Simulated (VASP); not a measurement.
# In2Au (Fm-3m) in VASP: a series of runs

Runs on In2Au. Level: LDA. Tasks: single point.

All numbers are computed with VASP 6.6.1; they aren't measurements. Logs are shortened: lines on timing, memory, paths and dates and some standing lists are left out, and cuts for length are marked.

## 1. The cell of the first run

It takes space group Fm-3m (No. 225, cubic). Conventional cell: a = 6.502 Å, b = 6.502 Å, c = 6.502 Å, α = 90.00°, β = 90.00°, γ = 90.00°. In (site symmetry -43m) has 4 Au at 2.82 Å and 6 In at 3.25 Å within 3.7 Å. Within 3.7 Å of Au (site symmetry m-3m) lie 8 In at 2.82 Å.

## 2. Single point, LDA

INCAR reads:

```
SYSTEM = In2Au
PREC     = Accurate       ! precision mode
ENCUT    = 500            ! plane-wave cutoff, eV
EDIFF    = 1E-6           ! SCF threshold, eV
ISMEAR   = 0              ! smearing method
SIGMA    = 0.15           ! smearing width, eV
LREAL    = .False.        ! projectors in reciprocal space
LASPH    = .True.         ! aspherical terms in the spheres
NELM     = 120            ! most SCF steps
ALGO     = Normal         ! electronic algorithm
ISIF     = 2              ! what is computed and relaxed
LWAVE    = .False.        ! write WAVECAR
LCHARG   = .False.        ! write CHGCAR
GGA      = CA             ! functional
NBANDS   = 26             ! bands
GGA_COMPAT= .False.
```

KPOINTS reads:

```
regular mesh
0
Gamma
  6 6 6
  0 0 0
```

POSCAR reads:

```
In2Au
1.0
    0.0000000000      3.2510000000      3.2510000000
    3.2510000000      0.0000000000      3.2510000000
    3.2510000000      3.2510000000      0.0000000000
In Au
2 1
Direct
    0.2500000000      0.2500000000      0.2500000000
    0.7500000000      0.7500000000      0.7500000000
    0.0000000000      0.0000000000      0.0000000000
```

Potentials or basis: VASP PAW LDA potentials, release 64 (In_d, Au).

The run is started by

```console
> cat potpaw_LDA.64/In_d/POTCAR potpaw_LDA.64/Au/POTCAR > POTCAR
> mpirun -np 1 vasp_std > vasp.out
```

OUTCAR:

```text
SYSTEM = In2Au
   PREC = Accurate
   ENCUT = 500
   EDIFF = 1E-6
   ISMEAR = 0
   LREAL = .False.
   LASPH = .True.
   NELM = 120
   ISIF = 2
   GGA = CA

 ion  position               nearest neighbor table
   1  0.250  0.250  0.250-   3 2.82   3 2.82   3 2.82   3 2.82   2 3.25   2 3.25   2 3.25   2 3.25
                             2 3.25   2 3.25
   2  0.750  0.750  0.750-   3 2.82   3 2.82   3 2.82   3 2.82   1 3.25   1 3.25   1 3.25   1 3.25
                             1 3.25   1 3.25
   3  0.000  0.000  0.000-   2 2.82   2 2.82   2 2.82   1 2.82   2 2.82   1 2.82   1 2.82   1 2.82

  LATTYP: Found a face centered cubic cell.
 ALAT       =     6.5020000000

  Lattice vectors:

 A1 = (   0.0000000000,   3.2510000000,   3.2510000000)
 A2 = (   3.2510000000,   0.0000000000,   3.2510000000)
 A3 = (   3.2510000000,   3.2510000000,   0.0000000000)

Analysis of symmetry for initial positions (statically):
=====================================================================
 Subroutine PRICEL returns:
 Original cell was already a primitive cell.

 Routine SETGRP: Setting up the symmetry group for a
 face centered cubic supercell.

 Subroutine GETGRP returns: Found 48 space group operations
 (whereof 48 operations were pure point group operations)
 out of a pool of 48 trial point group operations.

The static configuration has the point symmetry O_h .

Analysis of symmetry for dynamics (positions and initial velocities):
=====================================================================
 Subroutine PRICEL returns:
 Original cell was already a primitive cell.

 Routine SETGRP: Setting up the symmetry group for a
 face centered cubic supercell.

 Subroutine GETGRP returns: Found 48 space group operations
 (whereof 48 operations were pure point group operations)
 out of a pool of 48 trial point group operations.

The dynamic configuration has the point symmetry O_h .

 Subroutine INISYM returns: Found 48 space group operations
 (whereof 48 operations are pure point group operations),
 and found     1 'primitive' translations

----------------------------------------------------------------------------------------

                                     Primitive cell

  volume of cell :      68.7196

  direct lattice vectors                    reciprocal lattice vectors
     0.000000000  3.251000000  3.251000000    -0.153798831  0.153798831  0.153798831
     3.251000000  0.000000000  3.251000000     0.153798831 -0.153798831  0.153798831
     3.251000000  3.251000000  0.000000000     0.153798831  0.153798831 -0.153798831

  length of vectors
     4.597608291  4.597608291  4.597608291     0.266387390  0.266387390  0.266387390

  position of ions in fractional coordinates (direct lattice)
     0.250000000  0.250000000  0.250000000
     0.750000000  0.750000000  0.750000000
     0.000000000  0.000000000  0.000000000

  ion indices of the primitive-cell ions
   primitive index   ion index
                 1           1
                 2           2
                 3           3

----------------------------------------------------------------------------------------

 KPOINTS: regular mesh

Automatic generation of k-mesh.
 Grid dimensions read from file:
 generate k-points for:    6    6    6

 Generating k-lattice:

  Cartesian coordinates                     Fractional coordinates (reciprocal lattice)
    -0.025633139  0.025633139  0.025633139     0.166666667  0.000000000  0.000000000
     0.025633139 -0.025633139  0.025633139     0.000000000  0.166666667  0.000000000
     0.025633139  0.025633139 -0.025633139     0.000000000  0.000000000  0.166666667

  Length of vectors
     0.044397898  0.044397898  0.044397898

  Shift w.r.t. Gamma in fractional coordinates (k-lattice)
     0.000000000  0.000000000  0.000000000

 Subroutine IBZKPT returns following result:
 ===========================================

 Found     16 irreducible k-points:

 Following reciprocal coordinates:
            Coordinates               Weight
  0.000000  0.000000  0.000000      1.000000
  0.166667  0.000000  0.000000      8.000000
  0.333333  0.000000  0.000000      8.000000
  0.500000  0.000000  0.000000      4.000000
  0.166667  0.166667  0.000000      6.000000
  0.333333  0.166667  0.000000     24.000000
[... 8 lines left out ...]
 -0.333333  0.333333  0.166667     24.000000
 -0.333333  0.500000  0.166667     12.000000
   k-points           NKPTS =     16   k-points in BZ     NKDIM =     16   number of bands    NBANDS=     26
   number of dos      NEDOS =    301   number of ions     NIONS =      3
   total plane-waves  NPLWV =  46656
   dimension x,y,z NGX =    36 NGY =   36 NGZ =   36
   dimension x,y,z NGXF=    72 NGYF=   72 NGZF=   72
   ions per type =               2   1
   NGX,Y,Z   is equivalent  to a cutoff of  13.02, 13.02, 13.02 a.u.
   NGXF,Y,Z  is equivalent  to a cutoff of  26.03, 26.03, 26.03 a.u.
 SYSTEM =  In2Au
   PREC   = accura    normal or accurate (medium, high low for compatibility)
   ISTART =      0    job   : 0-new  1-cont  2-samecut
   ICHARG =      2    charge: 1-file 2-atom 10-const
   ISPIN  =      1    spin polarized calculation?
   LNONCOLLINEAR =      F non collinear calculations
   LSORBIT =      F    spin-orbit coupling
   LASPH  =      T    aspherical Exc in radial PAW
   ENCUT  =  500.0 eV  36.75 Ry    6.06 a.u.   8.38  8.38  8.38*2*pi/ulx,y,z
   NELM   =    120;   NELMIN=  2; NELMDL= -5     # of ELM steps
   EDIFF  = 0.1E-05   stopping-criterion for ELM
   LREAL  =      F    real-space projection
   EDIFFG = 0.1E-04   stopping-criterion for IOM
   NSW    =      0    number of steps for IOM
   IBRION =     -1    ionic relax: 0-MD 1-quasi-New 2-CG
   NFREE  =      0    steps in history (QN), initial steepest desc. (CG)
   ISIF   =      2    stress and relaxation
   ISYM   =      2    0-nonsym 1-usesym 2-fastsym
   POTIM  = 0.5000    time-step for ionic-motion
   TEBEG  =    0.0;   TEEND  =   0.0 temperature during run
   PSTRESS=    0.0 pullay stress
   NELECT =      37.0000    total number of electrons
   NUPDOWN=      -1.0000    fix difference up-down
   EMIN   =  10.00;   EMAX   =-10.00  energy-range for DOS
   EFERMI =   0.00;   METHOD = LEGACY
   ISMEAR =     0;   SIGMA  =   0.15  broadening in eV -4-tet -1-fermi 0-gaus
   EFERMI_NEDOS =   21; number of points for ismear=-14 and -15
   IALGO  =     38    algorithm
   IMIX   =      4    mixing-type and parameters
     AMIX     =   0.40;   BMIX     =  1.00
     AMIX_MAG =   1.60;   BMIX_MAG =  1.00
  volume/ion in A,a.u.               =      22.91       154.58
  Fermi-wavevector in a.u.,A,eV,Ry     =   1.331829  2.516792 24.133582  1.773768
  Thomas-Fermi vector in A             =   2.460810
   LORBIT       =      0    0 simple, 1 ext, 2 COOP (PROOUT), +10 PAW based schemes
   GGA     = CA    functional components
   LHFCALC =     F    Hartree Fock is set to
   AEXX    =    0.0000 exact exchange contribution
   IVDW    =     0    specifies the selected vdW correction
   LEPSILON=     F    determine dielectric tensor
   LRPA    =     F    only Hartree local field effects (RPA)
 non-spin polarized calculation
 Gauss-broadening in eV      SIGMA  =   0.15
  energy-cutoff  :      500.00
  volume of cell :       68.72
 maximum number of plane-waves:      1807
 NGX is ok and might be reduce to    36
   NGX = 17   NGY = 17   NGZ = 17

 number of electron      36.9999987 magnetization

 Free energy of the ion-electron system (eV)
  ---------------------------------------------------
  ext. energy  EPLUGINS =         0.00000000
  ---------------------------------------------------
  free energy    TOTEN  =       -11.70894051 eV

  energy without entropy =      -11.68943867  energy(sigma->0) =      -11.69918959

 E-fermi :   7.8309     XC(G=0): -11.0381

 val. band max:        7.8129936427   @ k =   0.1667   0.1667   0.0000
 cond. band min:       7.8771059308   @ k =   0.3333   0.1667   0.0000
 fundamental gap:      0.0641122881
 Fermi energy:         7.8308923362

 k-point     1 :       0.0000    0.0000    0.0000
  band No.  band energies     occupation
      1      -6.9598      2.00000
      2      -6.9598      2.00000
      3      -6.8050      2.00000
      4      -6.8050      2.00000
      5      -6.8050      2.00000
      6      -6.5220      2.00000
[... 18 lines left out ...]
     25      13.4457      0.00000
     26      13.4457      0.00000

 k-point     2 :       0.1667    0.0000    0.0000
  band No.  band energies     occupation
      1      -6.9180      2.00000
      2      -6.9180      2.00000
      3      -6.8037      2.00000
      4      -6.7851      2.00000
      5      -6.7851      2.00000
      6      -6.5393      2.00000
[... 18 lines left out ...]
     25      13.8486      0.00000
     26      13.8486      0.00000

 k-point     3 :       0.3333    0.0000    0.0000
  band No.  band energies     occupation
      1      -6.8045      2.00000
      2      -6.8045      2.00000
      3      -6.7740      2.00000
      4      -6.7312      2.00000
      5      -6.7312      2.00000
      6      -6.5883      2.00000
[... 18 lines left out ...]
     25      15.5221      0.00000
     26      15.5221      0.00000

 k-point     4 :       0.5000    0.0000    0.0000
  band No.  band energies     occupation
      1      -6.7256      2.00000
      2      -6.6689      2.00000
      3      -6.6689      2.00000
      4      -6.6636      2.00000
      5      -6.6636      2.00000
      6      -6.6533      2.00000
[... 18 lines left out ...]
     25      16.9181      0.00000
     26      17.2602      0.00000

 k-point     5 :       0.1667    0.1667    0.0000
  band No.  band energies     occupation
      1      -6.9464      2.00000
      2      -6.8696      2.00000
      3      -6.8285      2.00000
      4      -6.7696      2.00000
      5      -6.7696      2.00000
      6      -6.5498      2.00000
[... 18 lines left out ...]
     25      14.8281      0.00000
     26      14.8311      0.00000

 k-point     6 :       0.3333    0.1667    0.0000
  band No.  band energies     occupation
      1      -6.8969      2.00000
      2      -6.8294      2.00000
      3      -6.7601      2.00000
      4      -6.7244      2.00000
      5      -6.7241      2.00000
      6      -6.5962      2.00000
[... 195 lines left out ...]
 k-point    13 :       0.5000    0.5000    0.0000
  band No.  band energies     occupation
      1      -6.9059      2.00000
      2      -6.8975      2.00000
      3      -6.7656      2.00000
      4      -6.6610      2.00000
      5      -6.6610      2.00000
      6      -6.6334      2.00000
[... 18 lines left out ...]
     25      18.5935      0.00000
     26      18.6984      0.00000

 k-point    14 :       0.5000    0.3333    0.1667
  band No.  band energies     occupation
      1      -6.8644      2.00000
      2      -6.8241      2.00000
      3      -6.6947      2.00000
      4      -6.6829      2.00000
      5      -6.6631      2.00000
      6      -6.6587      2.00000
[... 18 lines left out ...]
     25      16.2840      0.00000
     26      17.5091      0.00000

 k-point    15 :      -0.3333    0.3333    0.1667
  band No.  band energies     occupation
      1      -6.7954      2.00000
      2      -6.7909      2.00000
      3      -6.7801      2.00000
      4      -6.7286      2.00000
      5      -6.6536      2.00000
      6      -6.6451      2.00000
[... 18 lines left out ...]
     25      15.8469      0.00000
     26      18.2734      0.00000

 k-point    16 :      -0.3333    0.5000    0.1667
  band No.  band energies     occupation
      1      -6.8516      2.00000
      2      -6.8401      2.00000
      3      -6.7855      2.00000
      4      -6.6970      2.00000
      5      -6.6533      2.00000
      6      -6.6391      2.00000
[... 18 lines left out ...]
     25      18.0948      0.00000
     26      19.1594      0.00000

------------------------ aborting loop because EDIFF is reached ----------------------------------------

  FORCE on cell =-STRESS in cart. coord.  units (eV):
  Direction    XX          YY          ZZ          XY          YZ          ZX
  --------------------------------------------------------------------------------------
  -------------------------------------------------------------------------------------
  Total       -0.2723289     -0.2723289     -0.2723289     -0.0000000      0.0000000     -0.0000000
  in kB       -6.3492641     -6.3492641     -6.3492641     -0.0000000      0.0000000     -0.0000000
  external PRESSURE =      -6.3492641 kB  Pullay stress =       0.0000000 kB

 VOLUME and BASIS-vectors are now :
 -----------------------------------------------------------------------------
  energy-cutoff  :      500.00
  volume of cell :       68.72
      direct lattice vectors                 reciprocal lattice vectors
     0.000000000  3.251000000  3.251000000    -0.153798831  0.153798831  0.153798831
     3.251000000  0.000000000  3.251000000     0.153798831 -0.153798831  0.153798831
     3.251000000  3.251000000  0.000000000     0.153798831  0.153798831 -0.153798831

 POSITION                                       TOTAL-FORCE (eV/Angst)
 -----------------------------------------------------------------------------------
      1.62550      1.62550      1.62550         0.000000      0.000000      0.000000
      4.87650      4.87650      4.87650        -0.000000     -0.000000     -0.000000
      0.00000      0.00000      0.00000         0.000000      0.000000     -0.000000
 -----------------------------------------------------------------------------------
    total drift:                                0.000000      0.000000      0.000000

  FREE ENERGIE OF THE ION-ELECTRON SYSTEM (eV)
  ---------------------------------------------------
  free  energy   TOTEN  =       -11.7089405051 eV

  energy  without entropy=      -11.6894386737  energy(sigma->0) =      -11.69918959
```

It took 12 s on 1 thread of Intel Xeon 6975P-C (Granite Rapids), shared host; peak memory 0.18 GiB.

What came out:

| Quantity | Value |
| --- | --- |
| Free energy | -11.7089 eV |
| Pressure | -0.6 GPa |
| Band gap on the k mesh | zero (an odd number of electrons rules out a gap without spin polarisation) |

Levels at points of the mesh, in eV from the Fermi level:
```
           k point  band 15  band 16  band 17  band 18  band 19  band 20  band 21  band 22
(0.00, 0.00, 0.00)    -4.73    -4.73     0.23     3.13     3.13     3.13     3.81     3.81
(0.50, 0.00, 0.00)    -4.74    -4.74    -4.63     0.90     0.90     1.76     2.78     3.68
(0.50, 0.50, 0.00)    -4.91    -4.76    -4.20    -1.86    -1.86    -0.26     2.49     9.00
```

Caveat: spin-orbit coupling is left out, which moves the levels of the heavy elements.

(Continued in part 2 of 2.)

The gap in the log of VASP goes by the Fermi energy; the results here count the filled bands.